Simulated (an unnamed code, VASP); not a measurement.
## Cross-check of AlClO (AlClO monolayer (from Pmmn)) between VASP and the unnamed code

Wanted: the spread between two codes on one cell, functional and k mesh. Of the first pair: The structure shown is the start of the unnamed-code relaxation below; VASP solves that cell, so the two are compared at the walk's first step.

Program: the unnamed code. Level of theory: plane waves, with VASP 6.6.1 beside it; PBE. Results are calculated unless marked as measured.

### Step 1. The structure

The cell holds 6 atoms: 2 Al, 2 Cl and 2 O. Its edges and angles: a = 3.620 Å, b = 3.610 Å, c = 33.004 Å, α = 90.0°, β = 90.0°, γ = 90.0°. Vacuum lies along c. The height across the vacuum is the one that the program set for its solve, not the one typed.

### Step 2. The unnamed code: relaxation, PBE

The unnamed code runs on its default PAW (the set named soft_2) files.

The two programs are compared at the cell with which this relaxation starts, whose forces are those of its first step.

File input.yaml:

```yaml
crystal:
  lattice:
    - [3.62, 0.0, 0.0]
    - [0.0, 3.61, 0.0]
    - [0.0, 0.0, 28.602]
  atoms:
    - { symbol: Al, position: [0.0, 0.0, 0.5187714] }
    - { symbol: Al, position: [0.5, 0.5, 0.4812286] }
    - { symbol: Cl, position: [1.0, 0.5, 0.5804489] }
    - { symbol: Cl, position: [0.5, 0.0, 0.4195511] }
    - { symbol: O, position: [0.5, 0.0, 0.5160898] }
    - { symbol: O, position: [0.0, 0.5, 0.4839102] }
  periodic: [true, true, false]
basis:
  ecutwfc: 420
  xc_grid: 2
hamiltonian:
  xc: pbe
kpoints:
  mp_grid: { grid: [9, 9, 1] }
scf:
  occupations: { method: fermi_dirac, width: 0.02 }
  max_iter: 80
relax:
  f_tol: 0.005
  max_steps: 60
  cell: {}
output:
  forces: true
checkpoint:
  write: "../cell.run"
  compress: false
  write_wavefunctions: false
  write_every: 100000
```

Command:

```console
$ dft run input.yaml --threads 8 --pin off --max-ram 13189MiB --backend cpu --events-out ev --progress --plain --runs-dir out
```

Numbers of over 12 decimals in the logs are rounded to 6 here.

The log of the run:

```text
Warning: crystal.periodic: the lattice vector that does not repeat stood 0.000° off the slab's normal, 28.602 Å along it as the deck builds it. The run solves the slab on a vector along the normal, 33.004 Å long, with every atom where it was (on the deck's vector they left 24.00 Å outside them, and the widest stretch free of ions among them is 1.76 Å). A fractional position that the run reports is one of the run's ce [...]
crystal.periodic: the lattice vector that does not repeat stood 0.000° off the slab's normal, 28.602 Å along it as the deck builds it. The run solves the slab on a vector along the normal, 33.004 Å long, with every atom where it was (on the deck's vector they left 24.00 Å outside them, and the widest stretch free of ions among them is 1.76 Å). A fractional position that the run reports is one of the run's cell, which [...]
Engine: dft, aarch64-unknown-linux-gnu
Pseudopotentials: kind: paw
Pseudopotential: Al, paw, valence charge 3, recommended cutoff 420 eV (normal), Al.paw
Pseudopotential: Cl, paw, valence charge 7, recommended cutoff 420 eV (normal), Cl.paw
Pseudopotential: O, paw, valence charge 6, recommended cutoff 420 eV (normal), O.paw
Functional definition: PBE
  parameter kappa = 0.804
  parameter beta = 0.066725
  exchange = pbe_x(kappa = kappa, mu = beta*pi^2/3)
  correlation = pbe_c(beta = beta)
Crystal: 6 atoms, lattice volume = 431.303 Å³
Basis set: ecut = 420 eV, 8395 PW (Γ), exchange–correlation on 50×50×450 points (8 copies of the dense FFT grid, shifted against one another)
Bands: 22, of which v1, the nominal top of the filled ones, is band 16 counted from 1 (15 counted from 0)
Symmetry: 8 space group operations
Space group: Pmmn (ITA 59), of the structure as read, at distance tolerance 7.6e-5 Å
k-points: 25 of 81
Non-local potential: Al, projectors of the file, l = 0: 2, l = 1: 2, l = 2: 1
Non-local potential: Cl, projectors of the file, l = 0: 2, l = 1: 2, l = 2: 2
Non-local potential: O, projectors of the file, l = 0: 2, l = 1: 2, l = 2: 1
PAW form: soft (Blöchl's): semilocal exchange-correlation on the pseudo side does not see the compensation charge
PAW one-centre angular grid: Al, 110 points (default); XC on 64 Gauss nodes
PAW one-centre angular grid: Cl, 110 points (default); XC on 64 Gauss nodes
PAW one-centre angular grid: O, 110 points (default); XC on 64 Gauss nodes
Initial density: superposition of atomic densities (neutral atoms: chi_scale 0, normalization atom), corrected by the library's trained network
Initial wavefunctions: pseudopotential atomic-orbital guess
[...]
Basis set: ecut = 420 eV, 7485 PW (Γ), exchange–correlation on 50×48×450 points (8 copies of the dense FFT grid, shifted against one another)
Initial wavefunctions: pseudopotential atomic-orbital guess (no wavefunctions were taken with the density)
iter 1 solved again at ethr=6.32e-7 eV; its pass at ethr=3.10e-3 eV (dr2=2.02e-4 eV) is discarded
SCF iter   1: F=—  HF=-4377.955370 eV  |F-HF|=—  |Δ(HF+E_count)|=         —  Δρ=1.68e-4  dr2=1.31e-5  ethr=6.32e-7  ⟨swp⟩=5.3  Hψ=7841  notcnv=0
preconditioner: auto → Resta (q_TF=auto, 1.803 Å⁻¹)  ε∞=1.6  [insulator: Δε(μ)=5.755 eV  Ē_g=14.135 eV  σ=0.020 eV  W_gap=1.00  n_scr=28 (ndim 8)  ℏωp=10.7 eV  f_vac=0.744  D(μ)=0.00/eV (n_scr^D=0)  ε∞_Penn≈1.6  vacuum switching on, ρ_ref=1.4e-2 e/Å³]
SCF iter   2: F=—  HF=-4377.955499 eV  |F-HF|=—  |Δ(HF+E_count)|=   1.29e-4  Δρ=8.08e-5  dr2=3.98e-6  ethr=4.10e-8  ⟨swp⟩=2.8  Hψ=1161  notcnv=0
SCF iter   3: F=—  HF=-4377.955565 eV  |F-HF|=—  |Δ(HF+E_count)|=   6.68e-5  Δρ=3.12e-5  dr2=1.42e-6  ethr=1.24e-8  ⟨swp⟩=2.8  Hψ=1253  notcnv=0
SCF iter   4: F=—  HF=-4377.955456 eV  |F-HF|=—  |Δ(HF+E_count)|=   1.10e-4  Δρ=3.17e-6  dr2=2.29e-8  ethr=4.43e-9  ⟨swp⟩=2.9  Hψ=1253  notcnv=0
SCF iter   5: F=—  HF=-4377.955456 eV  |F-HF|=—  |Δ(HF+E_count)|=   1.95e-7  Δρ=1.29e-6  dr2=2.22e-9  ethr=7.14e-11  ⟨swp⟩=3.9  Hψ=1370  notcnv=0
SCF iter   6: F=—  HF=-4377.955456 eV  |F-HF|=—  |Δ(HF+E_count)|=   6.30e-8  Δρ=2.94e-7  dr2=9.47e-11  ethr=6.93e-12  ⟨swp⟩=2.4  Hψ=1056  notcnv=0
SCF iter   7: F=-4377.955456 eV  HF=-4377.955456 eV  |F-HF|=1.00e-11  |Δ(HF+E_count)|=   2.19e-9  Δρ=4.77e-8  dr2=2.97e-12  ethr=1.00e-12  ⟨swp⟩=9.2  Hψ=3593  notcnv=0
SCF 9 converged in 7 iterations: F = -4377.955456 eV  dr2 = 2.97e-12
relax step   9: F+E_penalty+E_count = -4377.95545617 eV  Δ(F+E_penalty+E_count) = +6.002e-3 eV  max|allowed force component| = 3.132e-3 eV/Å  Δτ_max = 0.0000 Å  P = -0.107 N/m  Ω = 383.711 Å³  fix = [c, alpha, beta]  reactions: c -0.000 N/m  stress off target by 1.73e-1 N/m on what of the cell is left free  SCF on the basis re-selected at this cell (its energy is not comparable with the rows above)  (7 SCF iters)
[...]
relax step  10: F+E_penalty+E_count = -4377.95570071 eV  Δ(F+E_penalty+E_count) = -2.445e-4 eV  max|allowed force component| = 3.959e-3 eV/Å  Δτ_max = 0.0006 Å  P = +0.014 N/m  Ω = 383.299 Å³  energy of the carried Pulay correction = +1.747e-4 eV  fix = [c, alpha, beta]  reactions: c +0.000 N/m  (5 SCF iters, dr2 threshold 3.50e-8 eV, accepted)
[...]
relax step  11: F+E_penalty+E_count = -4377.95554786 eV  Δ(F+E_penalty+E_count) = +1.528e-4 eV  max|allowed force component| = 3.938e-3 eV/Å  Δτ_max = 0.0000 Å  P = +0.011 N/m  Ω = 383.299 Å³  fix = [c, alpha, beta]  reactions: c +0.000 N/m  stress off target by 1.29e-2 N/m on what of the cell is left free  SCF on the basis re-selected at this cell (its energy is not comparable with the rows above)  (5 SCF iters)
basis re-selected at this cell: Δ(F+E_penalty+E_count) = +1.528e-4 eV, ΔP = -0.003 N/m vs the last step (what re-selecting the basis moved, of the pressure what is left beyond the Pulay correction that the steps carried, after the strain that the cell walked since its last selection, with what the two solves' SCF thresholds leave and, on support functions, any second-order correction that the steps lacked; it is no m [...]
SCF converged after 5 iterations
Free energy (F): -4377.955548 eV
Harris-Foulkes:  -4377.955548 eV  (|F-HF|=3.25e-7)
Internal energy: -4377.955548 eV  (E = F + TS)
E sigma→0 (E₀):  -4377.955548 eV
Fermi energy:    -4.994988 eV
--- Per-component energies (eV) ---
  E_band       = -434.635922
  E_kinetic    = 731.748837
  E_local      = -50724.539048  (includes V_loc(G=0)·N_el)
  E_nonlocal   = 170.414448
  E_hartree    = 24978.298786
  E_xc         = -445.275139
  E_vxc        = -495.786108  (∫ρ·V_xc dr)
  E_paw        = -2569.892900  (= ΣΔE_a)
  E_vpaw       = -73.076533  (= ΣTr[D̂ρ^β])
  E_aug_tail   = 0.005158  (compensation charges beyond the density's cutoff)
  E_ewald      = 23481.284310
  E_smearing   = -0.000000  (= −TS)
  E_closure    = 0.000000  (closes the sum)
  Σ components = -4377.955548   (vs F -4377.955548, Δ=0.00e0)
--- Forces (eV/Å), atoms counted from 1 ---
  atom   1  Al    -0.00000000     0.00000000     0.00393774
  atom   2  Al     0.00000000    -0.00000000    -0.00393774
  atom   3  Cl     0.00000000    -0.00000000    -0.00069412
  atom   4  Cl    -0.00000000     0.00000000     0.00069412
  atom   5  O     -0.00000000     0.00000000     0.00035999
  atom   6  O      0.00000000    -0.00000000    -0.00035999
  max |Σ_I F_I| component: 2.17e-19 eV/Å
--- 2D stress c σ (N/m, compression-positive) ---
        0.012887      -0.000000       0.000000
       -0.000000       0.009036      -0.000000
        0.000000      -0.000000       0.000000
  P = ½ c Tr σ = 0.0110 N/m
--- Relaxed structure (9 steps of the walk, 9 accepted, 2 SCFs on fresh bases) ---
  F+E_penalty+E_count = -4377.95554786 eV   max|allowed force component| = 3.938e-3 eV/Å   (the final SCF, on the basis selected at the relaxed cell)
  cell:  # Å, volume = 383.2989 Å³
    - [3.662235, 0, 0]
    - [0, 3.171208, 0]
    - [0, 0, 33.003998]
  atoms:
    - { symbol: Al, position: [-4.505923266997898e-18, 0, 0.458482] }
    - { symbol: Al, position: [0.500000, 0.5, 0.408140] }
    - { symbol: Cl, position: [1.000000, 0.5, 0.509636] }
    - { symbol: Cl, position: [0.500000, 0, 0.356986] }
    - { symbol: O, position: [0.500000, 0, 0.445032] }
    - { symbol: O, position: [-1.1252476732293503e-18, 0.5, 0.421591] }
```

Wall time 40 s (8 threads of Arm Neoverse N1, shared host); peak memory 1 GiB.

### Step 3. VASP: single point, PBE, start cell, pair 1

The same cell, functional, mesh and smearing now go to VASP, with its own data sets.

Lines of VASP's logs that name or quote its potential files are left out.

File INCAR:

```
SYSTEM = AlClO
PREC = Accurate
ENCUT = 520
EDIFF = 1E-06
NELM = 120
ISMEAR = -1
SIGMA = 0.02
LREAL = .FALSE.
ALGO = Normal
GGA = PE
NBANDS = 22
LORBIT = 11
LWAVE = .FALSE.
LCHARG = .FALSE.
ISIF = 2
LDIPOL = .TRUE.
IDIPOL = 3
DIPOL = 0.5 0.5 0.433
LVHAR = .TRUE.
LASPH = .TRUE.
GGA_COMPAT = .FALSE.
EFERMI = MIDGAP
NELMDL = -8
KPAR = 2
```

File POSCAR:

```
AlClO
1.0
    3.6200000000      0.0000000000      0.0000000000
    0.0000000000      3.6100000000      0.0000000000
    0.0000000000      0.0000000000     33.0039980000
Al Cl O
2 2 2
Direct
    0.0000000000      0.0000000000      0.4495788662
    0.5000000000      0.5000000000      0.4170434140
    0.0000000000      0.5000000000      0.5030299360
    0.5000000000      0.0000000000      0.3635923443
    0.5000000000      0.0000000000      0.4472549054
    0.0000000000      0.5000000000      0.4193673749
```

File KPOINTS:

```
Automatic mesh
0
Gamma
9 9 1
0 0 0
```

PAW data sets: Al, Cl and O (PBE family, release 64).

Command:

```console
$ mpirun -np 2 vasp_std
```

The log of the run:

```text
[banner, memory and clock lines left out]
running    2 mpi-ranks, on    1 nodes
 distrk:  each k-point on    1 cores,    2 groups
 distr:  one band on    1 cores,    1 groups

 POSCAR found type information on POSCAR AlClO
 POSCAR found :  3 types and       6 ions
 LDA part: xc-table for (Slater+PW92), standard interpolation
 POSCAR, INCAR and KPOINTS ok, starting setup
 FFT: planning ... GRIDC
 FFT: planning ... GRID_SOFT
 FFT: planning ... GRID
 WAVECAR not read
 entering main loop
       N       E                     dE             d eps       ncg     rms          rms(c)
DAV:   1     0.313885526782E+03    0.31389E+03   -0.11090E+04  1188   0.105E+03
DAV:   2     0.251109204002E+02   -0.28877E+03   -0.27611E+03  1744   0.228E+02
DAV:   3    -0.349806283796E+02   -0.60092E+02   -0.59634E+02  1352   0.123E+02
DAV:   4    -0.369012440097E+02   -0.19206E+01   -0.19156E+01  1364   0.272E+01
DAV:   5    -0.369408181125E+02   -0.39574E-01   -0.39564E-01  1438   0.374E+00
DAV:   6    -0.369418848586E+02   -0.10667E-02   -0.10667E-02  1370   0.647E-01
DAV:   7    -0.369419338221E+02   -0.48963E-04   -0.48963E-04  1478   0.126E-01
DAV:   8    -0.369419357225E+02   -0.19004E-05   -0.19003E-05  1288   0.241E-02    0.119E+01
DAV:   9    -0.334708348314E+02    0.34711E+01   -0.13664E+01  1280   0.237E+01    0.509E+00
DAV:  10    -0.334323546965E+02    0.38480E-01   -0.43568E-01  1256   0.440E+00    0.333E+00
DAV:  11    -0.334122108996E+02    0.20144E-01   -0.93575E-02  1348   0.234E+00    0.137E+00
DAV:  12    -0.334125003379E+02   -0.28944E-03   -0.13989E-02  1378   0.934E-01    0.254E-01
DAV:  13    -0.334128685088E+02   -0.36817E-03   -0.26331E-03  1340   0.315E-01    0.145E-01
DAV:  14    -0.334130404542E+02   -0.17195E-03   -0.37713E-04  1342   0.166E-01    0.467E-02
[...]
DAV:  18    -0.334131822035E+02   -0.38904E-04   -0.11510E-06   976   0.589E-03    0.388E-03
DAV:  19    -0.334132115436E+02   -0.29340E-04   -0.92873E-07  1052   0.354E-03    0.251E-03
DAV:  20    -0.334132474233E+02   -0.35880E-04   -0.20209E-06  1026   0.433E-03    0.911E-04
DAV:  21    -0.334132533197E+02   -0.58965E-05   -0.19847E-07   958   0.199E-03    0.505E-04
DAV:  22    -0.334132571452E+02   -0.38255E-05   -0.66310E-08   940   0.134E-03    0.310E-04
DAV:  23    -0.334132589373E+02   -0.17920E-05   -0.25442E-08   904   0.625E-04    0.181E-04
DAV:  24    -0.334132602440E+02   -0.13067E-05   -0.18575E-08   874   0.612E-04    0.167E-04
DAV:  25    -0.334132605653E+02   -0.32125E-06   -0.90771E-09   874   0.330E-04
   1 F= -.33413261E+02 E0= -.33413261E+02  d E =0.000000E+00
```

Hardware: 2 MPI ranks of Intel Xeon Platinum 8488C (Sapphire Rapids), shared host.

(Continued in part 2 of 2.)

[Lines on the potential files, build, host, timing and source positions are cut from VASP's logs without a mark.]

[Logs are printed without paths, hosts, clocks, repeated set-up lines and the standing remarks that a program may print on its own settings, such as how far it seeks lower states.]

[Hosts, paths, dates, database ids (printed as entryN), source tags and the programs' standing remarks are cut or masked in the printed files.]

[VASP runs that did not converge can be left out without a line of their own.]
